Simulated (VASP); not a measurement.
**SrTe (rock salt): computed properties**

Level of theory: LDA (Ceperley-Alder, Perdew-Zunger), VASP's LDA PAW potentials (set 64) (plane waves; VASP 6.6.1).

* **space group**: Fm-3m (225)
* **cell**: a = b = c = 6.535 Å, α = β = γ = 90.00°
* **volume per atom**: 34.88 Å³/atom
* **band gap (over mesh and band path)**: 1.41 eV
* **smallest direct gap (over mesh and band path)**: 2.20 eV
* **band-edge character**: indirect, Γ to X
* **density**: 5.12 g/cm³
* **optical Γ-point spectrum**: 125 (×3) cm⁻¹

```
SrTe
1.0
    0.00000     3.26732     3.26732
    3.26732     0.00000     3.26732
    3.26732     3.26732     0.00000
Sr Te
1 1
Direct
  0.00000   0.00000   0.00000
  0.50000   0.50000   0.50000
```

Measured: a 6.659 Å (computed value off by -1.9 %), as given by S. C. Rakesh Roshan et al., ACS Applied Energy Materials (2021), arXiv:2110.13857. The calculation is for a static lattice, while the measured a holds thermal and zero-point effects, which are part of the difference.  Unless said otherwise, spin-orbit coupling is left out, though it shifts the bands of the heavy elements here.

The compound is SrTe in the rock salt structure. It was relaxed first, which changed the volume by -6 %. Symmetry was kept, so distortions that lower it aren't found.
